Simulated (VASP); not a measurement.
# Ta2O5 (C2) in VASP: a series of runs

Runs on Ta2O5. Level: PBEsol. Tasks: single point.

All numbers are computed with VASP 6.6.1; they aren't measurements. Logs are shortened: lines on timing, memory, paths and dates and some standing lists are left out, and cuts for length are marked.

## (1) The cell of the first run

Symmetry: C2, No. 5, monoclinic system. The conventional cell has a = 5.865 Å, b = 5.127 Å, c = 5.737 Å, α = 90.00°, β = 117.21°, γ = 90.00°. Within 2.5 Å of Ta (site symmetry 1) lie 7 O at 1.89 to 2.31 Å. Within 2.6 Å of O (site symmetry 1) lie 3 Ta at 1.94 to 2.26 Å and 5 O at 2.25 to 2.50 Å. Within 2.7 Å of O (site symmetry 1) lie 2 Ta at 1.89 to 1.97 Å and 6 O at 2.34 to 2.68 Å. Within 2.8 Å of O (site symmetry 2) lie 4 Ta at 2.15 to 2.31 Å and 6 O at 2.28 to 2.57 Å.

## (2) Single point, PBEsol (strain -0.0100 x Voigt [1, -1, 0, 0, 0, 0])

INCAR

```
SYSTEM = Ta2O5
ALGO = Normal ; EDIFF = 1E-6
ENCUT = 600 ; GGA = PS
GGA_COMPAT = .False. ; ISIF = 2
ISMEAR = 0 ; LASPH = .True.
LCHARG = .True. ; LELF = .True.
LREAL = .False. ; LVHAR = .True.
LWAVE = .False. ; NBANDS = 37
NELM = 120 ; PREC = Accurate
SIGMA = 0.05
```

KPOINTS

```
k-points
0
Gamma
  8 8 6
  0 0 0
```

POSCAR

```
Ta2O5
1.0
    2.9325252883     -2.5634210660      0.0166874682
    2.9325252883      2.5634210660      0.0166874682
   -2.6520244694      0.0000000000      5.0872750641
Ta O
2 5
Direct
    0.2312115468      0.1509661098      0.2922341406
    0.8490338902      0.7687884532      0.7077658594
    0.6331897694      0.2241584648      0.6514832749
    0.2412721201      0.1119475761      0.9563142977
    0.2723977143      0.7276022857      0.5000000000
    0.8880524239      0.7587278799      0.0436857023
    0.7758415352      0.3668102306      0.3485167251
```

Potentials or basis: VASP PAW PBE potentials, release 64 (Ta_sv_GW, O).

The run is started by

```bash
$ cat potpaw_PBE.64/Ta_sv_GW/POTCAR potpaw_PBE.64/O/POTCAR > POTCAR
$ mpirun -np 1 vasp_std > vasp.out
```

OUTCAR:

```text
SYSTEM = Ta2O5
   EDIFF = 1E-6
   ENCUT = 600
   GGA = PS
   ISIF = 2
   ISMEAR = 0
   LASPH = .True.
   LREAL = .False.
   NELM = 120
   PREC = Accurate

 ion  position               nearest neighbor table
   1  0.231  0.151  0.292-   4 1.89   7 1.94   6 1.97   3 2.07   5 2.15   7 2.26   5 2.31   2 3.07

   2  0.849  0.769  0.708-   6 1.89   3 1.94   4 1.97   7 2.07   5 2.15   3 2.26   5 2.31   1 3.07

   3  0.633  0.224  0.651-   2 1.94   1 2.07   2 2.26
   4  0.241  0.112  0.956-   1 1.89   2 1.97
   5  0.272  0.728  0.500-   2 2.15   1 2.15   2 2.31   1 2.31
   6  0.888  0.759  0.044-   2 1.89   1 1.97
   7  0.776  0.367  0.349-   1 1.94   2 2.07   1 2.26

  LATTYP: Found a base centered monoclinic cell.
 ALAT       =     5.8651455355
 B/A-ratio  =     0.8741201904
 C/A-ratio  =     0.9781577707
 COS(beta)  =    -0.4572103451

  Lattice vectors:

 A1 = (   2.9325252883,  -2.5634210660,   0.0166874682)
 A2 = (   2.9325252883,   2.5634210660,   0.0166874682)
 A3 = (  -2.6520244694,   0.0000000000,   5.0872750641)

Analysis of symmetry for initial positions (statically):
=====================================================================
 Subroutine PRICEL returns:
 Original cell was already a primitive cell.

 Routine SETGRP: Setting up the symmetry group for a
 base centered monoclinic supercell.

 Subroutine GETGRP returns: Found  2 space group operations
 (whereof  2 operations were pure point group operations)
 out of a pool of  4 trial point group operations.

The static configuration has the point symmetry C_2 .

Analysis of symmetry for dynamics (positions and initial velocities):
=====================================================================
 Subroutine PRICEL returns:
 Original cell was already a primitive cell.

 Routine SETGRP: Setting up the symmetry group for a
 base centered monoclinic supercell.

 Subroutine GETGRP returns: Found  2 space group operations
 (whereof  2 operations were pure point group operations)
 out of a pool of  4 trial point group operations.

The dynamic configuration has the point symmetry C_2 .

 Subroutine INISYM returns: Found  2 space group operations
 (whereof  2 operations are pure point group operations),
 and found     1 'primitive' translations

----------------------------------------------------------------------------------------

                                     Primitive cell

  volume of cell :      76.7120

  direct lattice vectors                    reciprocal lattice vectors
     2.932525288 -2.563421066  0.016687468     0.169997221 -0.195051842  0.088620486
     2.932525288  2.563421066  0.016687468     0.169997221  0.195051842  0.088620486
    -2.652024469  0.000000000  5.087275064    -0.001115262  0.000000000  0.195987495

  length of vectors
     3.895010988  3.895010988  5.737037682     0.273491986  0.273491986  0.195990668

  position of ions in fractional coordinates (direct lattice)
     0.231211547  0.150966110  0.292234141
     0.849033890  0.768788453  0.707765859
     0.633189769  0.224158465  0.651483275
     0.241272120  0.111947576  0.956314298
     0.272397714  0.727602286  0.500000000
     0.888052424  0.758727880  0.043685702
     0.775841535  0.366810231  0.348516725

  ion indices of the primitive-cell ions
   primitive index   ion index
                 1           1
                 2           2
                 3           3
                 4           4
                 5           5
                 6           6
                 7           7

----------------------------------------------------------------------------------------

 KPOINTS: k-points

Automatic generation of k-mesh.
 Grid dimensions read from file:
 generate k-points for:    8    8    6

 Generating k-lattice:

  Cartesian coordinates                     Fractional coordinates (reciprocal lattice)
     0.021249653 -0.024381480  0.011077561     0.125000000  0.000000000  0.000000000
     0.021249653  0.024381480  0.011077561     0.000000000  0.125000000  0.000000000
    -0.000185877  0.000000000  0.032664583     0.000000000  0.000000000  0.166666667

  Length of vectors
     0.034186498  0.034186498  0.032665111

  Shift w.r.t. Gamma in fractional coordinates (k-lattice)
     0.000000000  0.000000000  0.000000000

 Subroutine IBZKPT returns following result:
 ===========================================

 Found    114 irreducible k-points:

 Following reciprocal coordinates:
            Coordinates               Weight
  0.000000  0.000000  0.000000      1.000000
  0.125000 -0.000000 -0.000000      4.000000
  0.250000 -0.000000 -0.000000      4.000000
  0.375000 -0.000000  0.000000      4.000000
  0.500000 -0.000000 -0.000000      2.000000
  0.125000  0.125000 -0.000000      2.000000
[... 16 lines left out ...]
  0.125000 -0.000000  0.166667      4.000000
  0.250000 -0.000000  0.166667      4.000000
 [... further k-points ...]
   k-points           NKPTS =    114   k-points in BZ     NKDIM =    114   number of bands    NBANDS=     37
   number of dos      NEDOS =    301   number of ions     NIONS =      7
   total plane-waves  NPLWV =  49152
   dimension x,y,z NGX =    32 NGY =   32 NGZ =   48
   dimension x,y,z NGXF=    64 NGYF=   64 NGZF=   96
   ions per type =               2   5
   NGX,Y,Z   is equivalent  to a cutoff of  13.66, 13.66, 13.91 a.u.
   NGXF,Y,Z  is equivalent  to a cutoff of  27.32, 27.32, 27.82 a.u.
 SYSTEM =  Ta2O5
   PREC   = accura    normal or accurate (medium, high low for compatibility)
   ISTART =      0    job   : 0-new  1-cont  2-samecut
   ICHARG =      2    charge: 1-file 2-atom 10-const
   ISPIN  =      1    spin polarized calculation?
   LNONCOLLINEAR =      F non collinear calculations
   LSORBIT =      F    spin-orbit coupling
   LASPH  =      T    aspherical Exc in radial PAW
   ENCUT  =  600.0 eV  44.10 Ry    6.64 a.u.   7.78  7.78 11.46*2*pi/ulx,y,z
   NELM   =    120;   NELMIN=  2; NELMDL= -5     # of ELM steps
   EDIFF  = 0.1E-05   stopping-criterion for ELM
   LREAL  =      F    real-space projection
   EDIFFG = 0.1E-04   stopping-criterion for IOM
   NSW    =      0    number of steps for IOM
   IBRION =     -1    ionic relax: 0-MD 1-quasi-New 2-CG
   NFREE  =      0    steps in history (QN), initial steepest desc. (CG)
   ISIF   =      2    stress and relaxation
   ISYM   =      2    0-nonsym 1-usesym 2-fastsym
   POTIM  = 0.5000    time-step for ionic-motion
   TEBEG  =    0.0;   TEEND  =   0.0 temperature during run
   PSTRESS=    0.0 pullay stress
   NELECT =      56.0000    total number of electrons
   NUPDOWN=      -1.0000    fix difference up-down
   EMIN   =  10.00;   EMAX   =-10.00  energy-range for DOS
   EFERMI =   0.00;   METHOD = LEGACY
   ISMEAR =     0;   SIGMA  =   0.05  broadening in eV -4-tet -1-fermi 0-gaus
   EFERMI_NEDOS =   21; number of points for ismear=-14 and -15
   IALGO  =     38    algorithm
   IMIX   =      4    mixing-type and parameters
     AMIX     =   0.40;   BMIX     =  1.00
     AMIX_MAG =   1.60;   BMIX_MAG =  1.00
  volume/ion in A,a.u.               =      10.96        73.95
  Fermi-wavevector in a.u.,A,eV,Ry     =   1.474064  2.785577 29.563626  2.172865
  Thomas-Fermi vector in A             =   2.588881
   LORBIT       =      0    0 simple, 1 ext, 2 COOP (PROOUT), +10 PAW based schemes
   GGA     = PS    functional components
   LHFCALC =     F    Hartree Fock is set to
   AEXX    =    0.0000 exact exchange contribution
   IVDW    =     0    specifies the selected vdW correction
   LEPSILON=     F    determine dielectric tensor
   LRPA    =     F    only Hartree local field effects (RPA)
 non-spin polarized calculation
 Gauss-broadening in eV      SIGMA  =   0.05
  energy-cutoff  :      600.00
  volume of cell :       76.71
 maximum number of plane-waves:      2577
   NGX = 15   NGY = 15   NGZ = 23

 number of electron      56.0000006 magnetization

 Free energy of the ion-electron system (eV)
  ---------------------------------------------------
  ext. energy  EPLUGINS =         0.00000000
  ---------------------------------------------------
  free energy    TOTEN  =       -73.78566223 eV

  energy without entropy =      -73.78566223  energy(sigma->0) =      -73.78566223

 E-fermi :   6.0259     XC(G=0): -11.9875

 val. band max:        5.7068889364   @ k =   0.0000   0.0000   0.0000
 cond. band min:       8.0475377320   @ k =   0.5000  -0.0000  -0.0000
 fundamental gap:      2.3406487956
 Fermi energy:         6.0258649284

 k-point     1 :       0.0000    0.0000    0.0000
  band No.  band energies     occupation
      1     -62.4207      2.00000
      2     -62.3953      2.00000
      3     -29.2355      2.00000
      4     -29.0173      2.00000
      5     -28.8888      2.00000
      6     -28.8635      2.00000
[... 29 lines left out ...]
     36      12.0772      0.00000
     37      13.3120      0.00000

 k-point     2 :       0.1250   -0.0000   -0.0000
  band No.  band energies     occupation
      1     -62.4198      2.00000
      2     -62.3960      2.00000
      3     -29.2248      2.00000
      4     -29.0207      2.00000
      5     -28.8957      2.00000
      6     -28.8702      2.00000
[... 29 lines left out ...]
     36      12.1587      0.00000
     37      13.0970      0.00000

 k-point     3 :       0.2500   -0.0000   -0.0000
  band No.  band energies     occupation
      1     -62.4172      2.00000
      2     -62.3981      2.00000
      3     -29.1976      2.00000
      4     -29.0275      2.00000
      5     -28.9136      2.00000
      6     -28.8897      2.00000
[... 29 lines left out ...]
     36      12.3119      0.00000
     37      12.9757      0.00000
[... 761 lines left out ...]
 k-point    23 :       0.1250   -0.0000    0.1667
  band No.  band energies     occupation
      1     -62.4166      2.00000
      2     -62.3992      2.00000
      3     -29.1719      2.00000
      4     -29.0268      2.00000
      5     -28.9004      2.00000
      6     -28.8821      2.00000
[... 29 lines left out ...]
     36      12.2370      0.00000
     37      12.9617      0.00000

 k-point    24 :       0.2500   -0.0000    0.1667
  band No.  band energies     occupation
      1     -62.4132      2.00000
      2     -62.4020      2.00000
      3     -29.1444      2.00000
      4     -29.0252      2.00000
      5     -28.9228      2.00000
      6     -28.9038      2.00000
[... 29 lines left out ...]
     36      12.3113      0.00000
     37      12.9951      0.00000

 [... further k-points ...]

------------------------ aborting loop because EDIFF is reached ----------------------------------------

  FORCE on cell =-STRESS in cart. coord.  units (eV):
  Direction    XX          YY          ZZ          XY          YZ          ZX
  --------------------------------------------------------------------------------------
  -------------------------------------------------------------------------------------
  Total        1.6734060     -1.3088454      0.7870186      0.0000000      0.0000000      0.1335913
  in kB       34.9501117    -27.3360395     16.4373666      0.0000000      0.0000000      2.7901352
  external PRESSURE =       8.0171463 kB  Pullay stress =       0.0000000 kB

 VOLUME and BASIS-vectors are now :
 -----------------------------------------------------------------------------
  energy-cutoff  :      600.00
  volume of cell :       76.71
      direct lattice vectors                 reciprocal lattice vectors
     2.932525288 -2.563421066  0.016687468     0.169997221 -0.195051842  0.088620486
     2.932525288  2.563421066  0.016687468     0.169997221  0.195051842  0.088620486
    -2.652024469  0.000000000  5.087275064    -0.001115262  0.000000000  0.195987495

 POSITION                                       TOTAL-FORCE (eV/Angst)
 -----------------------------------------------------------------------------------
      0.34573     -0.20570      1.49305         0.023993      0.086611      0.320681
      2.86729     -0.20570      3.62760        -0.023993      0.086611     -0.320681
      0.78645     -1.04852      3.32858         0.098000     -0.034437      0.121943
     -1.50034     -0.33151      4.87093         0.404692      0.012153     -0.131725
      1.60651      1.16688      2.56033        -0.000000     -0.128652      0.000000
      4.71337     -0.33151      0.24972        -0.404692      0.012153      0.131725
      2.42658     -1.04852      1.79207        -0.098000     -0.034437     -0.121943
 -----------------------------------------------------------------------------------
    total drift:                                0.000000     -0.000884     -0.000000

  FREE ENERGIE OF THE ION-ELECTRON SYSTEM (eV)
  ---------------------------------------------------
  free  energy   TOTEN  =       -73.7856622259 eV

  energy  without entropy=      -73.7856622259  energy(sigma->0) =      -73.78566223
```

Wall time 2.9 min (1 thread of Intel Xeon 6975P-C (Granite Rapids), shared host); peak memory 0.45 GiB.

What came out:

```yaml
Free_energy: -73.7857 eV
Pressure: 0.8 GPa
Largest_force: 0.426 eV/Å
Band_gap_on_the_k_mesh: 2.34 eV (least direct gap 2.88 eV)
```

Forces on the atoms (eV/Å):
```
Ta   0.024  0.087  0.321
Ta  -0.024  0.087 -0.321
O    0.098 -0.034  0.122
O    0.405  0.012 -0.132
O    0.000 -0.129  0.000
O   -0.405  0.012  0.132
O   -0.098 -0.034 -0.122
```

Levels at points of the mesh, in eV from the valence-band top:
| k point | band 25 | band 26 | band 27 | band 28 | band 29 | band 30 | band 31 | band 32 |
| --- | --- | --- | --- | --- | --- | --- | --- | --- |
| (0.00, 0.00, 0.00) | -1.85 | -1.61 | -1.06 | 0.00 | 3.39 | 3.79 | 4.07 | 4.44 |
| (0.50, 0.00, 0.00) | -1.63 | -0.95 | -0.79 | -0.64 | 2.34 | 3.76 | 4.21 | 4.63 |
| (0.50, 0.50, 0.00) | -1.47 | -1.07 | -0.35 | -0.16 | 2.72 | 2.98 | 4.03 | 4.73 |
| (0.00, 0.00, 0.50) | -1.97 | -1.22 | -0.87 | -0.74 | 3.99 | 3.99 | 4.07 | 4.79 |
| (0.50, 0.00, 0.50) | -1.69 | -1.32 | -1.07 | -0.51 | 3.28 | 3.72 | 4.19 | 4.78 |
| (0.50, 0.50, 0.50) | -1.82 | -0.91 | -0.56 | -0.18 | 2.79 | 3.29 | 3.54 | 4.39 |

Caveat: the cell differs from its parent crystal (strain -0.0100 x Voigt [1, -1, 0, 0, 0, 0]); the PAW data sets were made with another functional, which shifts forces and pressure a little; spin-orbit coupling is left out, which moves the levels of the heavy elements. A k mesh can miss the band edges.

(Continued in part 2 of 2.)
